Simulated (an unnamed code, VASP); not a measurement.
# Cross-check of YRh between VASP and the unnamed code, part 2 of 2

One calculation is typed for both programs; each brings its own data sets. How far apart do they land? The cell is taken from a series of runs on this material, whose earlier steps may have relaxed, scaled, displaced or heated it; both programs get it as it stands.

VASP 6.6.1 and the unnamed code.

So far: Starting point; VASP: zone-centre phonons, PBEsol.

## Step 3: unnamed code: zone-centre phonons, PBEsol

Level of this step: the unnamed code beside VASP: Kohn-Sham DFT, plane waves, PBEsol (unnamed code).

The unnamed code runs on its PAW soft_1 files.

The same cell, functional, mesh and smearing now go to the unnamed code, which takes its cutoff from its data sets.

Input file input.yaml:

```yaml
crystal:
  lattice:
    - [3.3492848664, 0.0, 0.0]
    - [0.0, 3.3492848664, 0.0]
    - [0.0, 0.0, 3.3492848664]
  atoms:
    - { symbol: "Y", position: [0.5, 0.5, 0.5] }
    - { symbol: Rh, position: [0.0, 0.0, 0.0] }
kpoints:
  mp_grid: { grid: [12, 12, 12] }
hamiltonian:
  xc: pbesol
  pseudopotentials: { kind: paw, paw: { folder: soft_1 }, xc_functional: pbe }
scf:
  occupations: { method: methfessel_paxton, width: 0.2 }
output:
  eigenvalues: true
phonons:
  method: dfpt
  qmesh: [4, 4, 4]
  temperatures: { t_max: 1000, t_step: 50 }
  qpath:
    path:
      - [[0.0, 0.0, 0.0], [0.0, 0.5, 0.0], [0.5, 0.5, 0.0], [0.0, 0.0, 0.0], [0.5, 0.5, 0.5], [0.0, 0.5, 0.0]]
      - [[0.5, 0.5, 0.5], [0.5, 0.5, 0.0]]
    npoints: 10
```

The run is started by

```console
$ dft run input.yaml --threads 4 --pin off --max-ram 10240MiB --backend cpu --events-out ev --progress --plain --runs-dir out
```

Numbers of over 12 decimals in the logs are rounded to 6 here.

The program printed:

```text
Engine: dft, aarch64-unknown-linux-gnu
Pseudopotentials: kind: paw
Pseudopotential: Y, paw, valence charge 11, recommended cutoff 420 eV (normal), soft_1/Y.paw
Pseudopotential: Rh, paw, valence charge 17, recommended cutoff 420 eV (normal), soft_1/Rh.paw
Functional definition: PBEsol
  exchange = pbesol_x
  correlation = pbesol_c
Crystal: 2 atoms, lattice volume = 37.571 Å³
Basis set: ecut = 420 eV, 739 PW (Γ), exchange–correlation on 48×48×48 points (8 copies of the dense FFT grid, shifted against one another)
Bands: 18, of which v1, the nominal top of the filled ones, is band 14 counted from 1 (13 counted from 0)
Symmetry: 48 space group operations
k-points: 84 of 1728
Non-local potential: Y, projectors of the file, l = 0: 3, l = 1: 2, l = 2: 2, l = 3: 1
Non-local potential: Rh, projectors of the file, l = 0: 3, l = 1: 2, l = 2: 2, l = 3: 1
PAW form: soft (Blöchl's): semilocal exchange-correlation on the pseudo side does not see the compensation charge
PAW frozen core: Y, regenerated for the run's functional, and the local potential with it (the file was generated under x = pbe(κ = 0.804, μ = 0.219515), c = pbe(β = 0.066725))
PAW frozen core: Rh, regenerated for the run's functional, and the local potential with it (the file was generated under x = pbe(κ = 0.804, μ = 0.219515), c = pbe(β = 0.066725))
PAW one-centre angular grid: Y, 590 points (default); XC on 64 Gauss nodes
PAW one-centre angular grid: Rh, 590 points (default); XC on 64 Gauss nodes
Initial density: superposition of atomic densities (chi_scale 0.1, normalization cell, long waves kept (reshape's long-wave potential 0.00 eV rms))
Initial wavefunctions: pseudopotential atomic-orbital guess
Functional: x = pbesol(κ = 0.804, μ = 0.123457), c = pbesol(β = 0.046)
SCF iter   1: F=—  HF=-10140.466145 eV  |F-HF|=—  |Δ(HF+E_count)|=         —  Δρ=2.65e-1  dr2=4.35e1  ethr=3.10e-3  ⟨swp⟩=4.1  Hψ=6027  notcnv=0
preconditioner: auto → none  [metal: Δε(μ)=0.073 eV  Ē_g=11.674 eV  σ=0.200 eV  W_gap=0.29  n_scr=6 (ndim 8)  ℏωp=25.7 eV  f_vac=0.000  D(μ)=0.47/eV (n_scr^D=0)  sad-step TF]
SCF iter   2: F=—  HF=-10137.663381 eV  |F-HF|=—  |Δ(HF+E_count)|=    2.80e0  S|Δr|=    0.00e0  Δρ=1.72e-1  dr2=1.99e1  ethr=3.10e-3  ⟨swp⟩=4.7  Hψ=10667  notcnv=0
automatic band count: the SCF goes on with 22 bands, as 18 were too few: they end inside the smearing window of the response
SCF iter   3: F=—  HF=-10135.518012 eV  |F-HF|=—  |Δ(HF+E_count)|=    2.15e0  S|Δr|=    0.00e0  Δρ=2.68e-2  dr2=2.59e-1  ethr=3.10e-3  ⟨swp⟩=2.1  Hψ=3567  notcnv=0  defer=181
SCF iter   4: F=—  HF=-10135.476670 eV  |F-HF|=—  |Δ(HF+E_count)|=   4.13e-2  S|Δr|=    0.00e0  Δρ=7.16e-3  dr2=1.88e-2  ethr=9.26e-4  ⟨swp⟩=1.2  Hψ=2201  notcnv=0  defer=181
SCF iter   5: F=—  HF=-10135.474157 eV  |F-HF|=—  |Δ(HF+E_count)|=   2.51e-3  S|Δr|=    0.00e0  Δρ=1.06e-3  dr2=7.63e-4  ethr=6.72e-5  ⟨swp⟩=1.0  Hψ=1667  notcnv=0  defer=181
SCF iter   6: F=—  HF=-10135.474079 eV  |F-HF|=—  |Δ(HF+E_count)|=   7.82e-5  S|Δr|=    0.00e0  Δρ=1.76e-4  dr2=8.28e-6  ethr=2.72e-6  ⟨swp⟩=1.7  Hψ=1928  notcnv=0  defer=181
SCF iter   7: F=—  HF=-10135.474082 eV  |F-HF|=—  |Δ(HF+E_count)|=   2.73e-6  S|Δr|=    0.00e0  Δρ=4.45e-5  dr2=6.17e-7  ethr=2.96e-8  ⟨swp⟩=2.3  Hψ=2435  notcnv=0  defer=181
SCF iter   8: F=—  HF=-10135.474081 eV  |F-HF|=—  |Δ(HF+E_count)|=   1.23e-6  S|Δr|=    0.00e0  Δρ=4.50e-6  dr2=9.59e-9  ethr=2.20e-9  ⟨swp⟩=2.3  Hψ=2419  notcnv=0  defer=181
SCF iter   9: F=—  HF=-10135.474081 eV  |F-HF|=—  |Δ(HF+E_count)|=   1.30e-9  S|Δr|=    0.00e0  Δρ=3.13e-7  dr2=5.49e-11  ethr=3.43e-11  ⟨swp⟩=1.8  Hψ=1992  notcnv=0  defer=181
SCF iter  10: F=-10135.474081 eV  HF=-10135.474081 eV  |F-HF|=0.00e0  |Δ(HF+E_count)|=  2.73e-11  S|Δr|=    0.00e0  Δρ=3.37e-8  dr2=6.99e-13  ethr=1.00e-12  ⟨swp⟩=10.6  Hψ=8541  notcnv=0
SCF 1 converged in 10 iterations: F = -10135.474081 eV  dr2 = 6.99e-13
  greatest PAW one-centre occupation: 0.999 electrons in one spin orbital (limit 2), on the Rh atom at site 1 (counted from 0), in its partial waves of l = 0
Initial density: read from a saved state, or passed on in memory by an earlier SCF of this step, an earlier step, the calling program or the single point that the run made first
iter 1 solved again at ethr=3.03e-8 eV; its pass at ethr=3.10e-3 eV (dr2=8.49e-6 eV) is discarded
SCF iter   1: F=—  HF=-10135.474078 eV  |F-HF|=—  |Δ(HF+E_count)|=         —  Δρ=5.36e-7  dr2=8.67e-11  ethr=3.03e-8  ⟨swp⟩=3.0  Hψ=10326  notcnv=0
eigensolver tolerance schedule: the retry pair's looser diagonalisation over-reported the residual by 97865.60 of it (diagonalisation noise at 22.09 of the residual, at the tolerance the schedule requests for it); recorded, not acted on — ethr = c·dr2/N_el stays at c = 1.0e-1
preconditioner: auto → none  [metal: Δε(μ)=0.027 eV  Ē_g=11.635 eV  σ=0.200 eV  W_gap=0.11  n_scr=6 (ndim 8)  ℏωp=25.7 eV  f_vac=0.000  D(μ)=1.27/eV (n_scr^D=6)]
SCF iter   2: F=—  HF=-10135.474081 eV  |F-HF|=—  |Δ(HF+E_count)|=   2.59e-6  S|Δr|=    0.00e0  Δρ=3.46e-7  dr2=3.58e-11  ethr=1.00e-12  ⟨swp⟩=3.1  Hψ=3234  notcnv=0
SCF iter   3: F=—  HF=-10135.474081 eV  |F-HF|=—  |Δ(HF+E_count)|=  1.82e-12  S|Δr|=    0.00e0  Δρ=1.99e-7  dr2=1.03e-11  ethr=1.00e-12  ⟨swp⟩=1.0  Hψ=1512  notcnv=0
[...]
NSCF: frozen V_eff on 1176 k-points
DFPT response loops at q = (0, 0, 0.25) (fractional): mixed as the last ones told, above
NSCF: frozen V_eff on 686 k-points
DFPT response loops at q = (0, 0, -0.5) (fractional): mixed as the last ones told, above
NSCF: frozen V_eff on 2016 k-points
DFPT response loops at q = (0, 0.25, 0.25) (fractional): mixed as the last ones told, above
NSCF: frozen V_eff on 1176 k-points
DFPT response loops at q = (0, 0.25, -0.5) (fractional): mixed as the last ones told, above
NSCF: frozen V_eff on 686 k-points
DFPT response loops at q = (0, -0.5, -0.5) (fractional): mixed as the last ones told, above
NSCF: frozen V_eff on 1872 k-points
DFPT response loops at q = (0.25, 0.25, 0.25) (fractional): mixed as the last ones told, above
NSCF: frozen V_eff on 2016 k-points
DFPT response loops at q = (0.25, 0.25, -0.5) (fractional): mixed as the last ones told, above
NSCF: frozen V_eff on 1176 k-points
DFPT response loops at q = (0.25, -0.5, -0.5) (fractional): mixed as the last ones told, above
NSCF: frozen V_eff on 392 k-points
DFPT response loops at q = (-0.5, -0.5, -0.5) (fractional): mixed as the last ones told, above
SCF converged after 10 iterations
Stability not checked: this state was not tested for a lower state beside it, because cold or Methfessel-Paxton smearing, or corrected tetrahedra, fill the levels in a way that the test cannot read (fill_not_monotonic; see scf.lower_state_search)
Free energy (F): -10135.474081 eV
Harris-Foulkes:  -10135.474081 eV  (|F-HF|=0.00e0)
Internal energy: -10135.471486 eV  (E = F + TS)
E sigma→0 (E₀):  -10135.473432 eV
Entropy (-TS):   -0.002595 eV (-1.297 meV/atom)
Fermi energy:    16.527793 eV
--- Per-component energies (eV) ---
  E_band       = -215.312549
  E_kinetic    = 859.819830
  E_local      = -2377.538403  (includes V_loc(G=0)·N_el)
  E_nonlocal   = 331.063224
  E_hartree    = 881.850599
  E_xc         = -380.050665
  E_vxc        = -460.464393  (∫ρ·V_xc dr)
  E_paw        = -6305.624611  (= ΣΔE_a)
  E_vpaw       = -331.894084  (= ΣTr[D̂ρ^β])
  E_aug_tail   = 0.000093  (compensation charges beyond the density's cutoff)
  E_ewald      = -3145.416526
  E_core_change = 0.424974  (= ΣΔE_core)
  E_smearing   = -0.002595  (= −TS)
  E_closure    = 0.000000  (closes the sum)
  Σ components = -10135.474081   (vs F -10135.474081, Δ=0.00e0)
--- Band table (eV; the first three rows and the last of 84) ---
  k-point 0: bands = [... 10 lower, 12.3099, 14.7394, 14.7394, 14.7394, 18.8174, 18.8174, 22.7618, 22.7618, ... 4 higher]
  k-point 1: bands = [... 10 lower, 12.4088, 14.7263, 14.7263, 14.7619, 18.6958, 18.8618, 22.1208, 22.1208, ... 4 higher]
  k-point 2: bands = [... 10 lower, 12.6825, 14.6934, 14.6934, 14.8245, 18.3588, 18.9327, 21.1067, 21.1067, ... 4 higher]
  k-point 83: bands = [... 10 lower, 14.0044, 15.3758, 15.3758, 15.3758, 15.8574, 15.8574, 21.7536, 23.7572, ... 4 higher]
--- Phonons (Γ-DFPT): 2 representative perturbations + reference (Σ response iterations 6) ---
  ASR residual: 3.041e-6 → 0.000e0 eV/Å²; symmetrization residual: 2.142e-5 eV/Å²
  ASR residual per site (eV/Å²): 6.34e-7 3.04e-6
  Γ frequencies (cm⁻¹): 0.00 0.00 0.00 155.16 155.16 155.16
--- Phonons (arbitrary-q DFPT): 10 irreducible q on the 4×4×4 mesh ---
  q = [0.0000, 0.0000, 0.0000] (star 1, of the zone-centre solve; hermiticity 1.01e-5, symmetrization 1.70e-12): -0.00 0.00 0.00 155.16 155.16 155.16
  q = [0.0000, 0.0000, 0.2500] (star 6, 4 solved perturbations in 1848 linear systems a pass and spin channel, the states on 588 of 1728 k-point pairs; hermiticity 3.09e-6, symmetrization 5.97e-13): 55.55 55.55 99.87 142.38 142.38 189.88
  q = [0.0000, 0.0000, -0.5000] (star 3, 4 solved perturbations in 1078 linear systems a pass and spin channel, the states on 343 of 1728 k-point pairs; hermiticity 3.56e-8, symmetrization 2.07e-8): 95.77 95.77 116.59 116.59 133.91 216.75
  q = [0.0000, 0.2500, 0.2500] (star 12, 4 solved perturbations in 3108 linear systems a pass and spin channel, the states on 1008 of 1728 k-point pairs; hermiticity 3.01e-6, symmetrization 6.86e-14): 71.61 76.69 123.17 134.27 176.24 177.78
  q = [0.0000, 0.2500, -0.5000] (star 12, 6 solved perturbations on 588 of 1728 k-point pairs; hermiticity 4.13e-6, symmetrization 3.85e-8): 97.61 105.28 105.40 121.18 169.37 212.95
  q = [0.0000, -0.5000, -0.5000] (star 3, 4 solved perturbations in 1078 linear systems a pass and spin channel, the states on 343 of 1728 k-point pairs; hermiticity 4.42e-6, symmetrization 5.18e-11): 97.40 97.88 97.88 120.75 203.34 203.34
  q = [0.2500, 0.2500, 0.2500] (star 8, 2 solved perturbations on 936 of 1728 k-point pairs; hermiticity 1.88e-6, symmetrization 1.11e-12): 92.16 92.16 123.14 167.36 167.36 173.70
  q = [0.2500, 0.2500, -0.5000] (star 12, 4 solved perturbations in 3108 linear systems a pass and spin channel, the states on 1008 of 1728 k-point pairs; hermiticity 4.00e-6, symmetrization 3.47e-8): 106.72 107.88 118.35 151.94 169.34 205.85
  q = [0.2500, -0.5000, -0.5000] (star 6, 4 solved perturbations in 1848 linear systems a pass and spin channel, the states on 588 of 1728 k-point pairs; hermiticity 4.88e-6, symmetrization 1.47e-8): 109.99 109.99 120.34 157.74 199.51 199.51
  q = [-0.5000, -0.5000, -0.5000] (star 1, 2 solved perturbations on 196 of 1728 k-point pairs; hermiticity 2.57e-10, symmetrization 1.28e-10): 122.66 122.66 122.66 195.67 195.67 195.67
  sum rule: each row above includes the acoustic sum rule's correction from the zone centre's row sums; it moved no ω² by more than (0.09 cm⁻¹)²
  mesh force constants: q→R imaginary residual 1.72e-18; ASR residual 3.041e-6 → 0.000e0 eV/Å²; symmetrization residual 6.217e-15 eV/Å²
  interpolated dispersion: 62 rows × 6 modes
  density of states and harmonic sums: on the 20×20×20 q-mesh, interpolated from the force constants of a 4×4×4 supercell (no non-analytic term)
  largest difference from the sums on the solved wave vectors: F 1.24e-2 eV, S 1.64e-5 and C_V 4.01e-6 eV/K
  zero-point energy: 0.049890 eV/cell   skipped modes (ω ≤ 0): 3   left out of the sums: 6.25e-5 of the cell's modes: C_V's classical limit lies that fraction below 3 k_B per atom; for a crystal, a wire or a layer, F and S can be off by more, and a phonons.interpolated_qmesh denser along its periods is the remedy for the sampling
```

Elapsed: 7.7 min, on 4 threads of Arm Neoverse N1, shared host; peak memory 2 GiB.

The column dr2 measures how far the density is from self-consistency, as an energy; F and HF (Harris–Foulkes) agree once it is small.

## Step 4: Side by side

Known differences besides the potentials themselves: VASP's run holds the zone centre alone; the data sets hold 28 valence electrons in the unnamed code (on its PAW soft_1 files) and 26 in VASP; the cutoff is 420 eV in the unnamed code and 500 eV in VASP; the unnamed code makes its cores anew for this functional, VASP keeps those of its PBE data sets. Total energies have different zeros and are not compared.

The two programs side by side:

```tsv
quantity	unnamed code	VASP	difference
optical mode 1 to 3 (cm⁻¹)	155.2	155.9	-0.49 %
```

Modes are paired by rising frequency, not by their patterns, so a pair may set unlike modes beside each other; they are those without the splitting of longitudinal modes.

## Step 5: Outcome

```yaml
r_m_s_difference_of_the_optical_zone_centre_modes_each_program_s_sorted_by_frequency_zone_centre_phonons_pbesol: 0.76 cm⁻¹
```

The r.m.s. difference of the optical zone-centre modes, each program's sorted by frequency is 0.76 cm⁻¹ (zone-centre phonons, PBEsol). The data sets hold unlike numbers of valence electrons (28 in the unnamed code and 26 in VASP), so part of the differences may come from the potentials. Such differences can come from data sets, numerical settings and the points named under the comparisons, not from the functional's error against experiment.

[Lines on the potential files, build, host, timing and source positions are cut from VASP's logs without a mark.]

[Logs are printed without paths, hosts, clocks, repeated set-up lines and the standing remarks that a program may print on its own settings, such as how far it seeks lower states.]

[Hosts, paths, dates, database ids (printed as entryN), source tags and the programs' standing remarks are cut or masked in the printed files.]

[VASP runs that did not converge can be left out without a line of their own.]
